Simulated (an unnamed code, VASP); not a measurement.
# Cross-check of Se between VASP and the unnamed code

Wanted: the spread between two codes on one cell, functional and k mesh. The cell comes out of the VASP series on this material, whose earlier steps may have relaxed, scaled or displaced it; both programs get it as it stands.

Calculated with the unnamed code; plane waves, with VASP 6.6.1 beside it; band structure at HSE06.

## (1) Starting point

Symmetry: P3_221, No. 154, trigonal system. The conventional cell has a = 4.355 Å, b = 4.355 Å, c = 4.949 Å, α = 90.00°, β = 90.00°, γ = 120.00°. Se has 2 Se at 2.41 Å nearest.

## (2) the unnamed code: band structure, HSE06

The unnamed code runs on its default PAW (the set named soft_2) files.

Levels along a path test the potential and the projectors away from the mesh points.

input.yaml

```yaml
crystal:
  lattice:
    - [4.355170062, 0.0, 0.0]
    - [-2.177585031, 3.771687911, 0.0]
    - [0.0, 0.0, 4.94945]
  atoms:
    - { symbol: Se, position: [0.2329604053, 0.0, 0.166666667] }
    - { symbol: Se, position: [0.0, 0.2329604053, 0.833333333] }
    - { symbol: Se, position: [0.7670395947, 0.7670395947, 0.5] }
hamiltonian:
  xc: { exchange: pbe, correlation: pbe, exx: { coeff: 0.25, omega: 0.2 } }
  pseudopotentials: { kind: paw }
kpoints:
  mp_grid: { grid: [4, 4, 4] }
  band_path:
    path:
      - [0.0, 0.0, 0.0]
      - [0.42857, 0.0, 0.0]
      - [0.40476, 0.19048, 0.0]
      - [0.19048, 0.19048, 0.0]
      - [0.0, 0.0, 0.07143]
      - [0.0, 0.0, 0.42857]
      - [0.0, 0.0, 0.5]
      - [0.42857, 0.0, 0.5]
      - [0.5, 0.0, 0.5]
      - [0.38095, 0.2381, 0.5]
      - [0.19048, 0.19048, 0.5]
      - [0.5, 0.0, 0.35714]
      - [0.33333, 0.33333, 0.0]
      - [0.33333, 0.33333, 0.5]
    npoints: 1
scf:
  occupations: { method: gaussian, width: 0.02 }
  n_extra_bands: 7
output:
  forces: true
  stress: true
  eigenvalues: true
```

Command:

```bash
$ dft run input.yaml --threads 4 --pin off --max-ram 9216MiB --backend cpu --events-out ev --progress --plain --runs-dir out
```

Numbers of over 12 decimals in the logs are rounded to 6 here.

Log:

```text
Warning: output.stress: scf.convergence.dr2_threshold = 1e-7 eV (the SCF's general default) is looser than the 3e-10 eV advised for a printed stress (1e-10 eV for each atom of the cell: 3). What an SCF threshold leaves in a stress goes as its square root, and in the free energy as the threshold itself, and one threshold admits the most on a small cell: [figures from the program's tests cut] Set scf.convergence.dr2_threshold to 3e-10 eV or tighter. The threshold is an SCF's pass mark: one that does not reach it within its budget of iterations ends unconverged, or closes short of it on a stop that the run arms, and scf.convergence.dr2_threshold's page says what that costs each kind of run
Warning: output.stress: scf.exx.energy_threshold = 1e-6 eV is looser than the 3e-8 eV advised for a stress under a hybrid functional (1e-8 eV for each atom of the cell: 3). Every SCF of the exchange loop can meet its threshold on dr2 while the loop round them stops early: no threshold on dr2 bounds what that leaves in the stress. Set scf.exx.energy_threshold to 3e-8 eV or tighter. The threshold is the loop's pass mark: a loop that does not reach it within its budget of cycles ends unconverged, and scf.exx.energy_threshold's page has the law
scf.n_extra_bands = 7 over 24 filled bands (N_el = 48.0): the run solves 31 bands
Engine: dft, x86_64-unknown-linux-gnu
Pseudopotentials: kind: paw
Pseudopotential: Se, paw, valence charge 16, recommended cutoff 420 eV (normal), Se.paw
Functional definition: unnamed
  parameter a_1 = 0.25
  parameter omega_1 = 0.2/angstrom
  exchange = pbe_x + (-a_1)*pbe_x_sr(omega_1) + a_1*exact_x_sr(omega_1)
  correlation = pbe_c
Crystal: 3 atoms, lattice volume = 81.301 Å³
Basis set: ecut = 420 eV, 1583 PW (Γ), exchange–correlation on 60×60×72 points (8 copies of the dense FFT grid, shifted against one another)
Bands: 31, of which v1, the nominal top of the filled ones, is band 24 counted from 1 (23 counted from 0)
Symmetry: 6 space group operations
Space group: P3221 (ITA 154), of the structure as read, at distance tolerance 4.3e-5 Å
k-points: 13 of 64 (time reversal used)
Non-local potential: Se, projectors of the file, l = 0: 2, l = 1: 2, l = 2: 3, l = 3: 1
PAW form: soft (Blöchl's): semilocal exchange-correlation on the pseudo side does not see the compensation charge
PAW frozen core: Se, regenerated for the run's functional, and the local potential with it (the file was generated under x = pbe(κ = 0.804, μ = 0.219515), c = pbe(β = 0.066725))
PAW one-centre angular grid: Se, 590 points (default); XC on 64 Gauss nodes
Initial density: superposition of atomic densities (neutral atoms: chi_scale 0, normalization atom), corrected by the library's trained network
Initial wavefunctions: pseudopotential atomic-orbital guess
Functional: x = pbe(κ = 0.804, μ = 0.219515), c = pbe(β = 0.066725), warm-up for x = pbe(κ = 0.804, μ = 0.219515) + 0.25 (exact − pbe) at short range (hse, ω = 0.2 Å⁻¹), c = pbe(β = 0.066725)
SCF iter   1: F=—  HF=-16407.210797 eV  |F-HF|=—  |Δ(HF+E_count)|=         —  Δρ=1.42e-3  dr2=1.16e-3  ethr=1.77e-3  ⟨swp⟩=7.9  Hψ=1644  notcnv=0
preconditioner: auto → none  [insulator: Δε(μ)=0.992 eV  Ē_g=11.666 eV  σ=0.020 eV  W_gap=1.00  n_scr=20 (ndim 8)  ℏωp=17.5 eV  f_vac=0.085  D(μ)=0.00/eV (n_scr^D=0)]
SCF iter   2: F=—  HF=-16407.211609 eV  |F-HF|=—  |Δ(HF+E_count)|=   8.11e-4  Δρ=6.43e-4  dr2=1.44e-4  ethr=2.41e-6  ⟨swp⟩=4.7  Hψ=1194  notcnv=0  defer=6
iter 3 solved again at ethr=2.37e-8 eV; its pass at ethr=2.99e-7 eV (dr2=1.14e-5 eV) is discarded
SCF iter   3: F=-16407.211992 eV  HF=-16407.211949 eV  |F-HF|=4.35e-5  |Δ(HF+E_count)|=   3.40e-4  Δρ=1.81e-4  dr2=1.14e-5  ethr=2.37e-8  ⟨swp⟩=2.6  Hψ=1638  notcnv=0  defer=3
SCF 1 stopped early in 3 iterations: F = -16407.211992 eV  dr2 = 1.14e-5
  greatest PAW one-centre occupation: 1.000 electrons in one spin orbital (limit 2), on the Se atom at site 2 (counted from 0), in its partial waves of l = 2
Initial density: handed on by an earlier stage of this run
Initial wavefunctions: those handed on with the density
Functional: x = pbe(κ = 0.804, μ = 0.219515) + 0.25 (exact − pbe) at short range (hse, ω = 0.2 Å⁻¹), c = pbe(β = 0.066725)
Exchange kernel: α = 0.2500, screened, ω = 0.2000 Å⁻¹, Wigner–Seitz truncation, v(0) = 1121.6375 eV·Å³, q-mesh 4×4×4, nearest image of the exchange supercell L = 17.42 Å, pair-density grid 18×18×24, without the augmentation charges, whose exchange is taken in its separable form by FFT convolution over the k-point mesh (sized by the pseudopotential files, 27×27×36 at the most), smooth part of the exact exchange by density-matrix convolution
Frozen-core exchange: fock
SCF iter   1: F=—  HF=-16411.370540 eV  |F-HF|=—  |Δ(HF+E_count)|=         —  Δρ=5.19e-3  dr2=1.16e-2  ethr=2.38e-7  ⟨swp⟩=8.5  Hψ=2033  notcnv=0
preconditioner: auto → none  [insulator: Δε(μ)=1.654 eV  Ē_g=13.102 eV  σ=0.020 eV  W_gap=1.00  n_scr=20 (ndim 8)  ℏωp=17.5 eV  f_vac=0.085  D(μ)=0.00/eV (n_scr^D=0)]
SCF iter   2: F=—  HF=-16411.356378 eV  |F-HF|=—  |Δ(HF+E_count)|=   1.42e-2  Δρ=2.30e-3  dr2=3.01e-3  ethr=2.38e-7  ⟨swp⟩=4.0  Hψ=1430  notcnv=0
SCF iter   3: F=—  HF=-16411.355639 eV  |F-HF|=—  |Δ(HF+E_count)|=   7.39e-4  Δρ=6.02e-4  dr2=2.02e-3  ethr=2.38e-7  ⟨swp⟩=3.0  Hψ=1031  notcnv=0
[...]
SCF iter   7: F=-16411.371014 eV  HF=-16411.371014 eV  |F-HF|=1.68e-8  |Δ(HF+E_count)|=   4.33e-6  Δρ=6.89e-6  dr2=2.09e-6  ethr=1.28e-8  ⟨swp⟩=4.0  Hψ=865  notcnv=0
SCF 2 stopped early in 7 iterations: F = -16411.371014 eV  dr2 = 2.09e-6
  Residual-converged pass: ⟨swp⟩=4.0  Hψ=1118  notcnv=0  max |occ|·‖R‖ = 5.9e-6 eV (tolerance 6.7e-6 eV)  dr2=2.08e-6  dr2_onsite=6.74e-9  max |Δocc| = 0.0e0
hybrid outer 1: dexx = +1.801e-2 eV, tail = 3.52e-4 eV
Exchange kernel: α = 0.2500, screened, ω = 0.2000 Å⁻¹, Wigner–Seitz truncation, v(0) = 1121.6375 eV·Å³, q-mesh 4×4×4, nearest image of the exchange supercell L = 17.42 Å, pair-density grid 18×18×24, without the augmentation charges, whose exchange is taken in its separable form by FFT convolution over the k-point mesh (sized by the pseudopotential files, 27×27×36 at the most), smooth part of the exact exchange by density-matrix convolution
Frozen-core exchange: fock
SCF iter   1: F=—  HF=-16411.371557 eV  |F-HF|=—  |Δ(HF+E_count)|=         —  Δρ=5.94e-5  dr2=1.48e-6  ethr=3.67e-6  ⟨swp⟩=2.8  Hψ=817  notcnv=0
preconditioner: auto → none  [insulator: Δε(μ)=1.716 eV  Ē_g=13.129 eV  σ=0.020 eV  W_gap=1.00  n_scr=20 (ndim 8)  ℏωp=17.5 eV  f_vac=0.087  D(μ)=0.00/eV (n_scr^D=0)]
SCF iter   2: F=—  HF=-16411.371561 eV  |F-HF|=—  |Δ(HF+E_count)|=   3.86e-6  Δρ=2.63e-5  dr2=4.63e-7  ethr=2.57e-9  ⟨swp⟩=4.0  Hψ=1415  notcnv=0
SCF iter   3: F=—  HF=-16411.371561 eV  |F-HF|=—  |Δ(HF+E_count)|=   1.84e-7  Δρ=3.65e-6  dr2=2.42e-7  ethr=4.54e-10  ⟨swp⟩=3.0  Hψ=1048  notcnv=0
SCF iter   4: F=—  HF=-16411.371562 eV  |F-HF|=—  |Δ(HF+E_count)|=   1.28e-6  Δρ=7.43e-6  dr2=3.52e-8  ethr=1.83e-11  ⟨swp⟩=4.4  Hψ=1497  notcnv=0  defer=1
SCF iter   5: F=—  HF=-16411.371562 eV  |F-HF|=—  |Δ(HF+E_count)|=   8.50e-9  Δρ=1.38e-6  dr2=4.73e-9  ethr=1.83e-11  ⟨swp⟩=3.0  Hψ=833  notcnv=0
SCF iter   6: F=—  HF=-16411.371562 eV  |F-HF|=—  |Δ(HF+E_count)|=   2.53e-8  Δρ=1.42e-6  dr2=1.61e-9  ethr=1.10e-12  ⟨swp⟩=4.2  Hψ=1239  notcnv=0  defer=2
SCF iter   7: F=-16411.371562 eV  HF=-16411.371562 eV  |F-HF|=3.64e-12  |Δ(HF+E_count)|=  6.11e-10  Δρ=1.36e-7  dr2=1.56e-10  ethr=1.10e-12  ⟨swp⟩=3.0  Hψ=1029  notcnv=0
SCF 3 converged in 7 iterations: F = -16411.371562 eV  dr2 = 1.56e-10
  Residual-converged pass: ⟨swp⟩=2.0  Hψ=707  notcnv=0  max |occ|·‖R‖ = 4.9e-7 eV (tolerance 5.4e-7 eV)  dr2=1.56e-10  dr2_onsite=7.85e-12  max |Δocc| = 0.0e0
  greatest PAW one-centre occupation: 1.000 electrons in one spin orbital (limit 2), on the Se atom at site 1 (counted from 0), in its partial waves of l = 2
hybrid outer 2: dexx = +1.843e-6 eV, tail = 9.12e-8 eV, Δε = 3.62e-3 eV (about 1.64e-4 eV left of the loop's levels), ΔF = 1.64e-2 eV/Å (tail 3.45e-3)
Exchange kernel: α = 0.2500, screened, ω = 0.2000 Å⁻¹, Wigner–Seitz truncation, v(0) = 1121.6375 eV·Å³, q-mesh 4×4×4, nearest image of the exchange supercell L = 17.42 Å, pair-density grid 18×18×24, without the augmentation charges, whose exchange is taken in its separable form by FFT convolution over the k-point mesh (sized by the pseudopotential files, 27×27×36 at the most), smooth part of the exact exchange by density-matrix convolution
Frozen-core exchange: fock
SCF iter   1: F=—  HF=-16411.371563 eV  |F-HF|=—  |Δ(HF+E_count)|=         —  Δρ=1.57e-6  dr2=1.20e-9  ethr=9.50e-10  ⟨swp⟩=7.8  Hψ=908  notcnv=0
preconditioner: auto → none  [insulator: Δε(μ)=1.717 eV  Ē_g=13.129 eV  σ=0.020 eV  W_gap=1.00  n_scr=20 (ndim 8)  ℏωp=17.5 eV  f_vac=0.087  D(μ)=0.00/eV (n_scr^D=0)]
SCF iter   2: F=-16411.371563 eV  HF=-16411.371563 eV  |F-HF|=7.28e-12  |Δ(HF+E_count)|=  8.80e-10  Δρ=3.50e-7  dr2=1.71e-10  ethr=2.21e-12  ⟨swp⟩=4.0  Hψ=1298  notcnv=0
SCF 4 converged in 2 iterations: F = -16411.371563 eV  dr2 = 1.71e-10
  Residual-converged pass: ⟨swp⟩=2.0  Hψ=550  notcnv=0  max |occ|·‖R‖ = 7.2e-7 eV (tolerance 7.5e-7 eV)  dr2=1.71e-10  dr2_onsite=3.01e-11  max |Δocc| = 0.0e0
hybrid outer 3: dexx = +9.235e-10 eV, tail = 4.36e-10 eV, Δε = 4.62e-5 eV (about 7.10e-6 eV left of the loop's levels), ΔF = 5.63e-4 eV/Å (tail 3.96e-4)
NSCF: frozen V_eff on 14 k-points
hybrid SCF converged: 3 outer / 16 inner (+3 warm-up), last move |dexx| = 9.24e-10 eV, tail = 4.36e-10 eV
Stability not checked: this state was not tested for a lower state beside it, because the functional holds exact exchange (a hybrid, or Hartree-Fock), whose exchange loop this test does not read (fock_operator; see scf.lower_state_search)
Free energy (F): -16411.371563 eV
Frozen-core exchange: fock
Harris-Foulkes:  -16411.371563 eV  (|F-HF|=7.28e-12)
Internal energy: -16411.371563 eV  (E = F + TS)
E sigma→0 (E₀):  -16411.371563 eV
Fermi energy:    7.383094 eV
--- Per-component energies (eV) ---
  E_band       = -1371.985479
  E_kinetic    = 347.882236
  E_local      = -7648.498150  (includes V_loc(G=0)·N_el)
  E_nonlocal   = -1784.645034
  E_hartree    = 3748.528548
  E_xc         = -248.921973
  E_vxc        = -233.227265  (∫ρ·V_xc dr)
  E_exx        = -204.741837  (= α·E_x^exact, valence–valence)
  E_paw        = -5591.304556  (= ΣΔE_a)
  E_vpaw       = 858.930909  (= ΣTr[D̂ρ^β])
  E_aug_tail   = -0.001793  (compensation charges beyond the density's cutoff)
  E_ewald      = -5026.455632
  E_core_change = -3.213371  (= ΣΔE_core)
  E_smearing   = -0.000000  (= −TS)
  E_closure    = 0.000000  (closes the sum)
  Σ components = -16411.371563   (vs F -16411.371563, Δ=0.00e0)
--- Forces (eV/Å), atoms counted from 1 ---
  atom   1  Se    -0.62257859     0.00000000     0.00000000
  atom   2  Se     0.31128929    -0.53916887    -0.00000000
  atom   3  Se     0.31128929     0.53916887     0.00000000
  max |Σ_I F_I| component: 2.31e-18 eV/Å
--- Stress (GPa, compression-positive) ---
       -0.736845       0.000000       0.000000
        0.000000      -0.736845       0.000000
        0.000000       0.000000      -1.215995
  P = ⅓ Tr σ = -0.8966 GPa (-8.966 kbar)
--- Band table (eV; the first three rows and the last of 13) ---
  k-point 0: bands = [... 20 lower, 2.5276, 4.1818, 4.1818, 5.8382, 9.0840, 9.0840, 9.2693, 13.6863, ... 3 higher]
  k-point 1: bands = [... 20 lower, 2.8610, 4.2276, 4.7029, 5.4256, 8.5581, 8.7067, 8.7448, 14.0658, ... 3 higher]
  k-point 2: bands = [... 20 lower, 2.9043, 4.6695, 4.6695, 5.1345, 8.2414, 8.2414, 8.4559, 13.7099, ... 3 higher]
  k-point 12: bands = [... 20 lower, 1.4289, 5.2842, 5.6793, 5.9030, 8.6622, 9.7322, 10.1247, 13.7936, ... 3 higher]
```

The job ended after 51 s (4 threads of Intel Xeon at 2.60GHz (Ice Lake), shared host; peak memory 1.1 GiB).

In the SCF lines HF is the Harris–Foulkes energy and dr2 the Hartree energy of the density residual, in eV; the loop may stop once dr2 is under the threshold and the program's other checks hold. Hψ counts applications of the Hamiltonian.

[end of part 1 of 2]

[Lines on the potential files, build, host, timing and source positions are cut from VASP's logs without a mark.]

[Logs are printed without paths, hosts, clocks, repeated set-up lines and the standing remarks that a program may print on its own settings, such as how far it seeks lower states.]

[Hosts, paths, dates, database ids (printed as entryN), source tags and the programs' standing remarks are cut or masked in the printed files.]
